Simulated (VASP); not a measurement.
A run of VASP 6.6.1:

File INCAR:

```
PREC     = Accurate       # precision mode
ENCUT    = 450            # plane-wave cutoff, eV
EDIFF    = 1E-5           # SCF threshold, eV
ISMEAR   = 0              # smearing method
SIGMA    = 0.03           # smearing width, eV
LREAL    = Auto         
LASPH    = True           # aspherical terms in the spheres
NELM     = 120            # most SCF steps
ALGO     = Normal         # electronic algorithm
ISIF     = 2              # what is computed and relaxed
LWAVE    = False          # write WAVECAR
LCHARG   = False          # write CHGCAR
ISPIN    = 2              # spin polarisation
MAGMOM   = 1 0 0 0 0 0 0 0 0 0 0 0 0 0 0 0 0 0 0 0 0 0 0 0 0 0 0 0 0 0 # initial moments
LORBIT   = 11             # projections on sites
LMAXMIX  = 4              # l up to which the mixer works
LDAU     = True           # DFT+U
LDAUTYPE = 2            
LDAUL    = 2 -1 -1 -1     # shell
LDAUU    = 4 0 0 0        # U, eV
LDAUJ    = 0 0 0 0      
LDAUPRINT= 1            
GGA      = PS             # functional
ISYM     = 0            
KPAR     = 4
```

File KPOINTS:

```
Automatic mesh
0
Gamma
  2 4 2
```

Contents of POSCAR:

```
Sr6Ti5CoO18                             
1.0
   11.7100917069      0.0000000000      0.0000000000
    3.9033639023      3.9033639023      0.0000000000
    0.0000000000      0.0000000000      7.8067278046
  Co              Sr              Ti              O             
     1     6     5    18
Direct
     0.0009665880972957    0.9967730571197215    0.9993544998191374
     0.0001631012730696    0.4969337166331909    0.2445243978407552
     0.0005768343295301    0.4968650706501256    0.7544643641098837
     0.3291780438085860    0.4987747461399090    0.2468152198838945
     0.3266164861650537    0.5026783802618365    0.7525467816595849
     0.6718253333155688    0.4836157847535651    0.2463941835354863
     0.6733727302962805    0.4820088499391020    0.7523651409510305
     0.0000008730506709    0.9907502013130451    0.4966356622180302
     0.3314249962452164    0.9937730088615979    0.9994967769557228
     0.3338536842667613    0.9885758400138642    0.4997684224012616
     0.6696774903091925    0.9856113476398612    0.9992255407709427
     0.6660350077825637    0.9900061123207967    0.4996328094749085
     0.0013079279219485    0.0023073236844140    0.2457700378159023
     0.0014873387713254    0.0003962322053567    0.7581258417370482
     0.3321571124784504    0.0070663178304823    0.2494140002529537
     0.3324014713115156    0.0075045941395306    0.7520411469811058
     0.6695524746435725    0.0013669747176106    0.2492243046889317
     0.6703050833137063    0.0010262854453660    0.7519542425461585
     0.1634959849083984    0.0006223818628845    0.0008465044304018
     0.1671755673299211    0.0039982742980592    0.5016729566517745
     0.5018487421131084    0.0009421770642107    0.0009199512646884
     0.5002545568220353    0.0058348650030184    0.5007878325200167
     0.8402583730634929    0.9994445064812658    0.0016373194672961
     0.8340492778224725    0.0058314923232812    0.5001396233710648
     0.8383141424961446    0.4887447102356813    0.0001752500107640
     0.8347257759799480    0.5029445075286245    0.5010564946781190
     0.1620987621294031    0.5156087199078518    0.0007456332229394
     0.1680599790069193    0.5048096283898220    0.5007630989929377
     0.5001024928808994    0.5035583715952116    0.0003890374384230
     0.5017307680669444    0.5038575216407227    0.5004749243088442
```

Potentials or basis: VASP PAW PBE potentials, release 64 (Co, Sr_sv, Ti_sv, O).

Command:

```sh
$ cat potpaw_PBE.64/Co/POTCAR potpaw_PBE.64/Sr_sv/POTCAR potpaw_PBE.64/Ti_sv/POTCAR potpaw_PBE.64/O/POTCAR > POTCAR
$ mpirun -np 8 vasp_std > vasp.out
```

Hardware: 8 MPI ranks on AMD EPYC 9R45 96-Core Processor (Zen 5), on a shared host.

Question: Estimate the wall time of this run.

Answer: Run time: 8.4 min on 8 MPI ranks on AMD EPYC 9R45 96-Core Processor (Zen 5), with other jobs on the host, peak memory 0.65 GiB a rank. Counts: scf iterations 31, k points 12.
